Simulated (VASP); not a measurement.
# LaTe (Pm-3m) in VASP: notebook, part 2 of 2

VASP 6.6.1. The steps go on from the part before.

## (3) Single point, PBEsol

Contents of INCAR:

```
SYSTEM = LaTe
PREC = Accurate
ENCUT = 520
EDIFF = 1E-6
ISMEAR = 0
SIGMA = 0.1
LREAL = .False.
LASPH = .True.
NELM = 100
ALGO = Normal
ISIF = 2
LWAVE = .False.
LCHARG = .True.
GGA = PS
LELF = .True.
LVHAR = .True.
NBANDS = 16
```

Contents of KPOINTS:

```
Automatic mesh
0
Gamma
  16 16 16
  0 0 0
```

Contents of POSCAR:

```
LaTe
1.0
    3.7527718309      0.0000000000      0.0000000000
    0.0000000000      3.7527718309      0.0000000000
    0.0000000000      0.0000000000      3.7527718309
La Te
1 1
Direct
    0.0000000000      0.0000000000      0.0000000000
    0.5000000000      0.5000000000      0.5000000000
```

Potentials or basis: VASP PAW PBE potentials, release 64 (La, Te).

Run with:

```
$ cat potpaw_PBE.64/La/POTCAR potpaw_PBE.64/Te/POTCAR > POTCAR
$ mpirun -np 1 vasp_std > vasp.out
```

OUTCAR:

```text
SYSTEM = LaTe
   PREC = Accurate
   ENCUT = 520
   EDIFF = 1E-6
   ISMEAR = 0
   LREAL = .False.
   LASPH = .True.
   NELM = 100
   ISIF = 2
   GGA = PS

 ion  position               nearest neighbor table
   1  0.000  0.000  0.000-   2 3.25   2 3.25   2 3.25   2 3.25   2 3.25   2 3.25   2 3.25   2 3.25

   2  0.500  0.500  0.500-   1 3.25   1 3.25   1 3.25   1 3.25   1 3.25   1 3.25   1 3.25   1 3.25

  LATTYP: Found a simple cubic cell.
 ALAT       =     3.7527718309

  Lattice vectors:

 A1 = (   3.7527718309,   0.0000000000,   0.0000000000)
 A2 = (   0.0000000000,   3.7527718309,   0.0000000000)
[... 628 lines left out ...]
      5      -0.4048      2.00000
      6       5.0537      2.00000
[... 8 lines left out ...]
     15      12.9964      0.00000
     16      13.0260      0.00000

 [... further k-points ...]
[... 5 lines left out ...]
  --------------------------------------------------------------------------------------
  -------------------------------------------------------------------------------------
  Total        2.4826066      2.4826066      2.4826066     -0.0000000     -0.0000000      0.0000000
  in kB       75.2596177     75.2596177     75.2596177     -0.0000000     -0.0000000      0.0000000
  external PRESSURE =      75.2596177 kB  Pullay stress =       0.0000000 kB

 VOLUME and BASIS-vectors are now :
 -----------------------------------------------------------------------------
  energy-cutoff  :      520.00
  volume of cell :       52.85
      direct lattice vectors                 reciprocal lattice vectors
     3.752771831  0.000000000  0.000000000     0.266469704  0.000000000  0.000000000
     0.000000000  3.752771831  0.000000000     0.000000000  0.266469704  0.000000000
     0.000000000  0.000000000  3.752771831     0.000000000  0.000000000  0.266469704

 POSITION                                       TOTAL-FORCE (eV/Angst)
 -----------------------------------------------------------------------------------
      0.00000      0.00000      0.00000         0.000000      0.000000      0.000000
      1.87639      1.87639      1.87639         0.000000      0.000000      0.000000
 -----------------------------------------------------------------------------------
    total drift:                               -0.000000      0.000000      0.000000

  FREE ENERGIE OF THE ION-ELECTRON SYSTEM (eV)
  ---------------------------------------------------
  free  energy   TOTEN  =       -11.7846367655 eV

  energy  without entropy=      -11.7752533174  energy(sigma->0) =      -11.77994504
```

Wall time 64 s (1 thread of AMD EPYC 9R45 (Zen 5), shared host); peak memory 0.27 GiB.

What came out:

```
Free energy            : -11.7846 eV
Pressure               : 7.5 GPa
Band gap on the k mesh : none (metal or under the smearing width)
```

Levels at points of the mesh, in eV from the Fermi level:
```csv
k point,band 5,band 6,band 7,band 8,band 9,band 10,band 11,band 12,band 13,band 14
"(0.00, 0.00, 0.00)",-12.65,-1.55,-1.55,-1.26,-1.26,-1.26,1.96,1.96,1.96,2.23
"(0.50, 0.00, 0.00)",-10.91,-5.82,-2.35,-2.35,-0.54,1.16,1.86,1.98,1.98,2.10
"(0.50, 0.50, 0.00)",-11.62,-3.62,-3.62,-0.97,-0.83,1.41,1.41,1.92,1.92,1.97
"(0.50, 0.50, 0.50)",-10.63,-5.51,-5.51,-5.51,2.03,2.03,2.03,2.34,2.34,2.34
```

Caveat: the PAW data sets were made with another functional, which shifts forces and pressure a little. Spin-orbit coupling is left out, which matters for the levels of La, Te.

## (4) Relaxation of cell and atoms, PBEsol, target pressure 7.5 GPa, at which the enthalpy is minimised

Contents of INCAR:

```
SYSTEM = LaTe
  PREC = Accurate
  ENCUT = 600
  EDIFF = 1E-6
  ISMEAR = 0
  SIGMA = 0.1
  LREAL = .FALSE.
  LASPH = .TRUE.
  NELM = 100
  ALGO = Normal
  ISIF = 3
  LWAVE = .FALSE.
  LCHARG = .FALSE.
  GGA = PS
  IBRION = 2
  NSW = 100
  EDIFFG = -0.002
  PSTRESS = 75.0
```

Contents of KPOINTS:

```
Automatic mesh
0
G
  16 16 16
  0 0 0
```

POSCAR is that of step 3.

Run with:

```
$ cat potpaw_PBE.64/La/POTCAR potpaw_PBE.64/Te/POTCAR > POTCAR
$ mpirun -np 1 vasp_std > vasp.out
```

Run time: 2.6 min. Hardware: 1 thread of AMD EPYC 9R45 (Zen 5), shared host; peak memory 0.3 GiB.

It converged, with:

| Property | Result |
| --- | --- |
| Free energy | -11.7859 eV |
| Relaxed volume | 26.44 Å³/atom |
| Relaxed cell | a = 3.753 Å, b = 3.753 Å, c = 3.753 Å, α = 90.00°, β = 90.00°, γ = 90.00° |
| Space group after relaxing (to 0.05 Å) | Pm-3m (No. 221) |
| Energy change on relaxing (the enthalpy is what falls) | -0.5 meV/atom |
| Ionic steps | 8 |
| Pressure after relaxing | 7.5 GPa |
| Band gap on the k mesh | none (metal or under the smearing width) |

The path:
| step | energy change (eV) | largest force (eV/Å) | pressure (GPa) | volume (Å³) |
| --- | --- | --- | --- | --- |
| 1 | 0.0000 | 0.0000 | 7.55 | 52.85 |
| 2 | -0.0030 | 0.0000 | 7.44 | 52.92 |
| 3 | -0.0014 | 0.0000 | 7.48 | 52.88 |
| 4 | -0.0011 | 0.0000 | 7.47 | 52.87 |
| 5 | -0.0005 | 0.0000 | 7.53 | 52.86 |
| 6 | -0.0008 | 0.0000 | 7.54 | 52.87 |
| 7 | -0.0009 | 0.0000 | 7.53 | 52.87 |
| 8 | -0.0010 | 0.0000 | 7.51 | 52.87 |

Final structure:
```cif
data_structure
_symmetry_space_group_name_H-M 'P 1'
_symmetry_Int_Tables_number 1
_cell_length_a 3.7533
_cell_length_b 3.7533
_cell_length_c 3.7533
_cell_angle_alpha 90.000
_cell_angle_beta 90.000
_cell_angle_gamma 90.000
_cell_volume 52.87
loop_
_atom_site_label
_atom_site_type_symbol
_atom_site_fract_x
_atom_site_fract_y
_atom_site_fract_z
_atom_site_occupancy
La1 La 0.00000 0.00000 0.00000 1
Te1 Te 0.50000 0.50000 0.50000 1
```

Levels at points of the mesh, in eV from the Fermi level:
```tsv
k point	band 5	band 6	band 7	band 8	band 9	band 10	band 11	band 12
(0.00, 0.00, 0.00)	-12.64	-1.55	-1.55	-1.26	-1.26	-1.26	1.96	1.96
(0.50, 0.00, 0.00)	-10.91	-5.81	-2.35	-2.35	-0.54	1.16	1.86	1.98
(0.50, 0.50, 0.00)	-11.61	-3.62	-3.62	-0.97	-0.83	1.40	1.40	1.92
(0.50, 0.50, 0.50)	-10.63	-5.50	-5.50	-5.50	2.03	2.03	2.03	2.34
```

Caveat: the cell is relaxed towards a set pressure, so the enthalpy falls and the energy may rise; the PAW data sets were made with another functional, which shifts forces and pressure a little. Spin-orbit coupling is left out, which matters for the levels of La, Te.

## (5) Overview

| task | spin | cell | cutoff (eV) | target pressure | gap on the mesh (eV) | pressure (GPa) |
| --- | --- | --- | --- | --- | --- | --- |
| single point | collinear, typed start | as given | 520 | - | none | 7.5 |
| single point | off | as given | 520 | - | none | 7.5 |
| relaxation of cell and atoms | off | relaxed to 7.5 GPa | 600 | 7.5 GPa | none | 7.5 |

Alike in all rows: level PBEsol; potentials or basis VASP PAW PBE potentials, release 64 (La, Te); k mesh 16 × 16 × 16; smearing gaussian 0.1 eV.

Caveats: the PAW data sets were made with another functional, which shifts forces and pressure a little; the cell is relaxed towards a set pressure, so the enthalpy falls and the energy may rise (some runs).

Absolute energies hang on the potentials; compare differences alone.
